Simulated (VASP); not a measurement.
# Ba2CaMoO6 (Fm-3m) in VASP: a series of runs, part 2 of 3

VASP 6.6.1.

### Step 4. Single point, r2SCAN

This run uses another cell than the first one, of 14.12 Å³/atom.

File POSCAR:

```
Ba2CaMoO6
1.0
    0.0000000000      4.1334266797      4.1334266797
    4.1334266797      0.0000000000      4.1334266797
    4.1334266797      4.1334266797      0.0000000000
Ba Ca Mo O
2 1 1 6
Direct
    0.2500000000      0.2500000000      0.2500000000
    0.7500000000      0.7500000000      0.7500000000
    0.0000000000      0.0000000000      0.0000000000
    0.5000000000      0.5000000000      0.5000000000
    0.7281400000      0.2718600000      0.2718600000
    0.2718600000      0.7281400000      0.2718600000
    0.2718600000      0.7281400000      0.7281400000
    0.7281400000      0.2718600000      0.7281400000
    0.2718600000      0.2718600000      0.7281400000
    0.7281400000      0.7281400000      0.2718600000
```

File INCAR.step1:

```
  PREC = Accurate
  ENCUT = 520
  ISMEAR = 0
  SIGMA = 0.01
  LREAL = F
  LASPH = T
  NELM = 100
  NBANDS = 51
  GGA = PE
  ALGO = Normal
  EDIFF = 1E-4
  LWAVE = T
  LCHARG = F
```

File INCAR.step2:

```
  PREC = Accurate
  ENCUT = 520
  EDIFF = 1E-6
  ISMEAR = 0
  SIGMA = 0.01
  LREAL = F
  LASPH = T
  NELM = 100
  ALGO = Normal
  ISIF = 2
  LWAVE = F
  LCHARG = F
  METAGGA = R2SCAN
  LMIXTAU = T
  NBANDS = 51
  ISTART = 1
```

File KPOINTS:

```
regular mesh
0
Gamma
  5 5 5
```

Potentials or basis: VASP PAW PBE potentials, release 64 (Ba_sv, Ca_sv, Mo_sv, O).

Run with:

```sh
$ cat potpaw_PBE.64/Ba_sv/POTCAR potpaw_PBE.64/Ca_sv/POTCAR potpaw_PBE.64/Mo_sv/POTCAR potpaw_PBE.64/O/POTCAR > POTCAR
$ cp INCAR.step1 INCAR
$ mpirun -np 1 vasp_std > vasp.out
$ cp INCAR.step2 INCAR
$ mpirun -np 1 vasp_std > vasp.out
```

OUTCAR:

```text
PREC = Accurate
   ENCUT = 520
   EDIFF = 1E-6
   ISMEAR = 0
   LREAL = F
   LASPH = T
   NELM = 100
   ISIF = 2
   METAGGA = R2SCAN
   ISTART = 1

 ion  position               nearest neighbor table
   1  0.250  0.250  0.250-   5 2.93   6 2.93   9 2.93   7 2.93   8 2.93   9 2.93   6 2.93   7 2.93
                            10 2.93   5 2.93   8 2.93  10 2.93   3 3.58   3 3.58   4 3.58   3 3.58
   2  0.750  0.750  0.750-   6 2.93   7 2.93   9 2.93   5 2.93   8 2.93   9 2.93   5 2.93   6 2.93
                            10 2.93   7 2.93   8 2.93  10 2.93   4 3.58   4 3.58   4 3.58   3 3.58
   3  0.000  0.000  0.000-   5 2.25   6 2.25   7 2.25   8 2.25   9 2.25  10 2.25   2 3.58   2 3.58
[... 753 lines left out ...]
 -----------------------------------------------------------------------------
  energy-cutoff  :      520.00
  volume of cell :      141.24
      direct lattice vectors                 reciprocal lattice vectors
     0.000000000  4.133426680  4.133426680    -0.120965010  0.120965010  0.120965010
     4.133426680  0.000000000  4.133426680     0.120965010 -0.120965010  0.120965010
     4.133426680  4.133426680  0.000000000     0.120965010  0.120965010 -0.120965010

 POSITION                                       TOTAL-FORCE (eV/Angst)
 -----------------------------------------------------------------------------------
      2.06671      2.06671      2.06671         0.000000      0.000000     -0.000000
      6.20014      6.20014      6.20014        -0.000000      0.000000     -0.000000
      0.00000      0.00000      0.00000         0.000000      0.000000     -0.000000
      4.13343      4.13343      4.13343         0.000000      0.000000     -0.000000
      2.24743      4.13343      4.13343        -0.867137      0.000000     -0.000000
      4.13343      2.24743      4.13343         0.000000     -0.867137     -0.000000
      6.01943      4.13343      4.13343         0.867137      0.000000     -0.000000
      4.13343      6.01943      4.13343         0.000000      0.867137     -0.000000
      4.13343      4.13343      2.24743         0.000000      0.000000     -0.867137
      4.13343      4.13343      6.01943         0.000000      0.000000      0.867137
 -----------------------------------------------------------------------------------
    total drift:                               -0.000000     -0.000000     -0.000000

  FREE ENERGIE OF THE ION-ELECTRON SYSTEM (eV)
  ---------------------------------------------------
  free  energy   TOTEN  =      -150.9783315378 eV

  energy  without entropy=     -150.9783315378  energy(sigma->0) =     -150.97833154
```

OUTCAR.step1:

```text
PREC = Accurate
   ENCUT = 520
   ISMEAR = 0
   LREAL = F
[... 780 lines left out ...]
      6.01943      4.13343      4.13343         1.091003      0.000000      0.000000
      4.13343      6.01943      4.13343         0.000000      1.091003      0.000000
      4.13343      4.13343      2.24743         0.000000      0.000000     -1.091003
      4.13343      4.13343      6.01943         0.000000      0.000000      1.091003
 -----------------------------------------------------------------------------------
    total drift:                               -0.000000     -0.000000      0.000000

  FREE ENERGIE OF THE ION-ELECTRON SYSTEM (eV)
  ---------------------------------------------------
  free  energy   TOTEN  =       -72.8940166199 eV

  energy  without entropy=      -72.8940166199  energy(sigma->0) =      -72.89401662
```

Run time: 8.2 min. Hardware: 1 thread of Oxide Virtual Turin-like, shared host; peak memory 0.37 GiB.

Results:

```yaml
Free_energy: -150.9783 eV
Pressure: 9.6 GPa
Largest_force: 0.867 eV/Å
Band_gap_on_the_k_mesh: 2.70 eV (least direct gap 2.77 eV)
```

Forces on the atoms (eV/Å):
```
Ba   0.000  0.000  0.000
Ba   0.000  0.000  0.000
Ca   0.000  0.000  0.000
Mo   0.000  0.000  0.000
O   -0.867  0.000  0.000
O    0.000 -0.867  0.000
O    0.867  0.000  0.000
O    0.000  0.867  0.000
O    0.000  0.000 -0.867
O    0.000  0.000  0.867
```

Levels at points of the mesh, in eV from the valence-band top:
| k point | band 37 | band 38 | band 39 | band 40 | band 41 | band 42 | band 43 | band 44 |
| --- | --- | --- | --- | --- | --- | --- | --- | --- |
| (0.00, 0.00, 0.00) | -0.34 | 0.00 | 0.00 | 0.00 | 3.06 | 3.06 | 3.06 | 5.14 |

Caveat: the cell stands under pressure; the PAW data sets were made with another functional, which shifts forces and pressure a little; spin-orbit coupling is left out, which moves the levels of the heavy elements; an odd mesh through Γ misses points on the zone boundary, where band edges can lie. r2SCAN opens gaps a little over a GGA but as a rule still falls short of measured ones.

### Step 5. Single point, r2SCAN

This run uses another cell than the first one, of 14.71 Å³/atom.

POSCAR: that of step 4 with these lines changed.

```diff
@@ -2,5 +2,5 @@
 1.0
-    0.0000000000      4.1334266797      4.1334266797
-    4.1334266797      0.0000000000      4.1334266797
-    4.1334266797      4.1334266797      0.0000000000
+    0.0000000000      4.1900560000      4.1900560000
+    4.1900560000      0.0000000000      4.1900560000
+    4.1900560000      4.1900560000      0.0000000000
 Ba Ca Mo O
```

File INCAR.step1:

```
SYSTEM = Ba2CaMoO6
PREC = Accurate
ENCUT = 520
ISMEAR = 0
SIGMA = 0.01
LREAL = .FALSE.
LASPH = .TRUE.
NELM = 100
NBANDS = 51
GGA = PE
ALGO = Normal
EDIFF = 1E-4
LWAVE = .TRUE.
LCHARG = .FALSE.
```

File INCAR.step2:

```
SYSTEM = Ba2CaMoO6
PREC = Accurate
ENCUT = 520
EDIFF = 1E-6
ISMEAR = 0
SIGMA = 0.01
LREAL = .FALSE.
LASPH = .TRUE.
NELM = 100
ALGO = Normal
ISIF = 2
LWAVE = .FALSE.
LCHARG = .TRUE.
METAGGA = R2SCAN
LMIXTAU = .TRUE.
LELF = .TRUE.
LVHAR = .TRUE.
NBANDS = 51
ISTART = 1
```

File KPOINTS:

```
Automatic mesh
0
G
  5 5 5
  0 0 0
```

Potentials or basis: VASP PAW PBE potentials, release 64 (Ba_sv, Ca_sv, Mo_sv, O).

Run with:

```sh
$ cat potpaw_PBE.64/Ba_sv/POTCAR potpaw_PBE.64/Ca_sv/POTCAR potpaw_PBE.64/Mo_sv/POTCAR potpaw_PBE.64/O/POTCAR > POTCAR
$ cp INCAR.step1 INCAR
$ mpirun -np 1 vasp_std > vasp.out
$ cp INCAR.step2 INCAR
$ mpirun -np 1 vasp_std > vasp.out
```

OUTCAR:

```text
SYSTEM = Ba2CaMoO6
   PREC = Accurate
   ENCUT = 520
   EDIFF = 1E-6
   ISMEAR = 0
   LREAL = .FALSE.
   LASPH = .TRUE.
   NELM = 100
   ISIF = 2
   METAGGA = R2SCAN
   ISTART = 1

 ion  position               nearest neighbor table
   1  0.250  0.250  0.250-   5 2.97   6 2.97   9 2.97   7 2.97   8 2.97   9 2.97   6 2.97   7 2.97
                            10 2.97   5 2.97   8 2.97  10 2.97   4 3.63   3 3.63   3 3.63   4 3.63
   2  0.750  0.750  0.750-   6 2.97   7 2.97   9 2.97   5 2.97   8 2.97   9 2.97   5 2.97   6 2.97
                            10 2.97   7 2.97   8 2.97  10 2.97   3 3.63   4 3.63   4 3.63   4 3.63
   3  0.000  0.000  0.000-   5 2.28   6 2.28   7 2.28   8 2.28   9 2.28  10 2.28   2 3.63   2 3.63
                             1 3.63   2 3.63   2 3.63   1 3.63   1 3.63   1 3.63
   4  0.500  0.500  0.500-   5 1.91   6 1.91   7 1.91   8 1.91   9 1.91  10 1.91   1 3.63   1 3.63
                             1 3.63   2 3.63   1 3.63   2 3.63   2 3.63   2 3.63
   5  0.728  0.272  0.272-   4 1.91   3 2.28   1 2.97   1 2.97   2 2.97   2 2.97
   6  0.272  0.728  0.272-   4 1.91   3 2.28   1 2.97   1 2.97   2 2.97   2 2.97
   7  0.272  0.728  0.728-   4 1.91   3 2.28   2 2.97   1 2.97   1 2.97   2 2.97
   8  0.728  0.272  0.728-   4 1.91   3 2.28   2 2.97   1 2.97   1 2.97   2 2.97
   9  0.272  0.272  0.728-   4 1.91   3 2.28   1 2.97   1 2.97   2 2.97   2 2.97
  10  0.728  0.728  0.272-   4 1.91   3 2.28   2 2.97   1 2.97   1 2.97   2 2.97

  LATTYP: Found a face centered cubic cell.
 ALAT       =     8.3801120000

  Lattice vectors:

 A1 = (   0.0000000000,   4.1900560000,   4.1900560000)
 A2 = (   4.1900560000,   0.0000000000,   4.1900560000)
 A3 = (   4.1900560000,   4.1900560000,   0.0000000000)

Analysis of symmetry for initial positions (statically):
=====================================================================
 Subroutine PRICEL returns:
 Original cell was already a primitive cell.

 Routine SETGRP: Setting up the symmetry group for a
 face centered cubic supercell.

 Subroutine GETGRP returns: Found 48 space group operations
 (whereof 48 operations were pure point group operations)
 out of a pool of 48 trial point group operations.

[... 146 lines left out ...]
 non-spin polarized calculation
 Gauss-broadening in eV      SIGMA  =   0.01
  energy-cutoff  :      520.00
  volume of cell :      147.13
 maximum number of plane-waves:      3988
 NGX is ok and might be reduce to    48
   NGX = 21   NGY = 21   NGZ = 21

 number of electron      80.0000016 magnetization

 Free energy of the ion-electron system (eV)
  ---------------------------------------------------
  ext. energy  EPLUGINS =         0.00000000
  ---------------------------------------------------
  free energy    TOTEN  =      -151.20294836 eV

  energy without entropy =     -151.20294836  energy(sigma->0) =     -151.20294836

 E-fermi :   2.7902     XC(G=0): -11.2073

 val. band max:        2.6316610299   @ k =   0.0000   0.0000   0.0000
 cond. band min:       5.1914838466   @ k =   0.4000   0.4000   0.0000
 fundamental gap:      2.5598228167
 Fermi energy:         2.7902255752

 k-point     1 :       0.0000    0.0000    0.0000
  band No.  band energies     occupation
      1     -60.7992      2.00000
      2     -35.9543      2.00000
      3     -34.1775      2.00000
      4     -34.1775      2.00000
      5     -34.1775      2.00000
      6     -23.6105      2.00000
[... 529 lines left out ...]
     50      10.4612      0.00000
     51      10.5623      0.00000

------------------------ aborting loop because EDIFF is reached ----------------------------------------

  FORCE on cell =-STRESS in cart. coord.  units (eV):
  Direction    XX          YY          ZZ          XY          YZ          ZX
  --------------------------------------------------------------------------------------
  -------------------------------------------------------------------------------------
  Total        2.3219536      2.3219536      2.3219536     -0.0000000      0.0000000     -0.0000000
  in kB       25.2856801     25.2856801     25.2856801     -0.0000000      0.0000000     -0.0000000
  external PRESSURE =      25.2856801 kB  Pullay stress =       0.0000000 kB

 VOLUME and BASIS-vectors are now :
 -----------------------------------------------------------------------------
  energy-cutoff  :      520.00
  volume of cell :      147.13
      direct lattice vectors                 reciprocal lattice vectors
     0.000000000  4.190056000  4.190056000    -0.119330147  0.119330147  0.119330147
     4.190056000  0.000000000  4.190056000     0.119330147 -0.119330147  0.119330147
     4.190056000  4.190056000  0.000000000     0.119330147  0.119330147 -0.119330147

 POSITION                                       TOTAL-FORCE (eV/Angst)
 -----------------------------------------------------------------------------------
      2.09503      2.09503      2.09503         0.000000     -0.000000     -0.000000
      6.28508      6.28508      6.28508         0.000000      0.000000      0.000000
      0.00000      0.00000      0.00000         0.000000      0.000000      0.000000
      4.19006      4.19006      4.19006         0.000000      0.000000      0.000000
      2.27822      4.19006      4.19006        -0.295448      0.000000      0.000000
      4.19006      2.27822      4.19006         0.000000     -0.295448      0.000000
      6.10189      4.19006      4.19006         0.295448      0.000000      0.000000
      4.19006      6.10189      4.19006         0.000000      0.295448      0.000000
      4.19006      4.19006      2.27822         0.000000      0.000000     -0.295448
      4.19006      4.19006      6.10189         0.000000      0.000000      0.295448
 -----------------------------------------------------------------------------------
    total drift:                               -0.000000     -0.000000     -0.000000

  FREE ENERGIE OF THE ION-ELECTRON SYSTEM (eV)
  ---------------------------------------------------
  free  energy   TOTEN  =      -151.2029483587 eV

  energy  without entropy=     -151.2029483587  energy(sigma->0) =     -151.20294836
```

OUTCAR.step1:

```text
SYSTEM = Ba2CaMoO6
   PREC = Accurate
   ENCUT = 520
   ISMEAR = 0
   LREAL = .FALSE.
   LASPH = .TRUE.
[... 780 lines left out ...]
      4.19006      6.10189      4.19006         0.000000      0.530295     -0.000000
      4.19006      4.19006      2.27822         0.000000      0.000000     -0.530295
      4.19006      4.19006      6.10189         0.000000      0.000000      0.530295
 -----------------------------------------------------------------------------------
    total drift:                               -0.000000     -0.000000     -0.000000

  FREE ENERGIE OF THE ION-ELECTRON SYSTEM (eV)
  ---------------------------------------------------
  free  energy   TOTEN  =       -73.2138861897 eV

  energy  without entropy=      -73.2138861897  energy(sigma->0) =      -73.21388619
```

OSZICAR.step1:

```text
N       E                     dE             d eps       ncg     rms          rms(c)
DAV:   1     0.723927519617E+03    0.72393E+03   -0.43445E+04  1028   0.154E+03
DAV:   2    -0.383430240820E+02   -0.76227E+03   -0.73608E+03  1261   0.396E+02
DAV:   3    -0.881214998157E+02   -0.49778E+02   -0.49451E+02  1293   0.107E+02
DAV:   4    -0.900501939617E+02   -0.19287E+01   -0.19260E+01  1648   0.171E+01
DAV:   5    -0.900842017404E+02   -0.34008E-01   -0.33995E-01  1253   0.224E+00    0.569E+01
DAV:   6    -0.744364650373E+02    0.15648E+02   -0.99009E+01  1100   0.463E+01    0.122E+01
DAV:   7    -0.735384301043E+02    0.89803E+00   -0.16013E+01  1136   0.194E+01    0.124E+01
DAV:   8    -0.732126406004E+02    0.32579E+00   -0.13372E+00  1232   0.590E+00    0.317E+00
DAV:   9    -0.732184421080E+02   -0.58015E-02   -0.21279E-01  1464   0.212E+00    0.147E+00
DAV:  10    -0.732140467551E+02    0.43954E-02   -0.61553E-02  1248   0.137E+00    0.368E-01
DAV:  11    -0.732136701204E+02    0.37663E-03   -0.96542E-03  1200   0.495E-01    0.783E-02
DAV:  12    -0.732138303177E+02   -0.16020E-03   -0.79743E-04  1392   0.146E-01    0.359E-02
DAV:  13    -0.732138861897E+02   -0.55872E-04   -0.12606E-04   872   0.707E-02
   1 F= -.73213886E+02 E0= -.73213886E+02  d E =-.465936-120
```

It took 5.9 min on 1 thread of Oxide Virtual Turin-like, shared host; peak memory 0.37 GiB.

What came out:

| Property | Result |
| --- | --- |
| Free energy | -151.2029 eV |
| Pressure | 2.5 GPa |
| Largest force | 0.295 eV/Å |
| Band gap on the k mesh | 2.56 eV (least direct gap 2.63 eV) |

Forces on the atoms (eV/Å):
```
Ba   0.000  0.000  0.000
Ba   0.000  0.000  0.000
Ca   0.000  0.000  0.000
Mo   0.000  0.000  0.000
O   -0.295  0.000  0.000
O    0.000 -0.295  0.000
O    0.295  0.000  0.000
O    0.000  0.295  0.000
O    0.000  0.000 -0.295
O    0.000  0.000  0.295
```

Levels at points of the mesh, in eV from the valence-band top:
| k point | band 37 | band 38 | band 39 | band 40 | band 41 | band 42 | band 43 | band 44 |
| --- | --- | --- | --- | --- | --- | --- | --- | --- |
| (0.00, 0.00, 0.00) | -0.37 | 0.00 | 0.00 | 0.00 | 2.89 | 2.89 | 2.89 | 5.07 |

Caveat: the PAW data sets were made with another functional, which shifts forces and pressure a little; spin-orbit coupling is left out, which moves the levels of the heavy elements; an odd mesh through Γ misses points on the zone boundary, where band edges can lie. r2SCAN opens gaps a little over a GGA but as a rule still falls short of measured ones.

(Continued in part 3 of 3.)
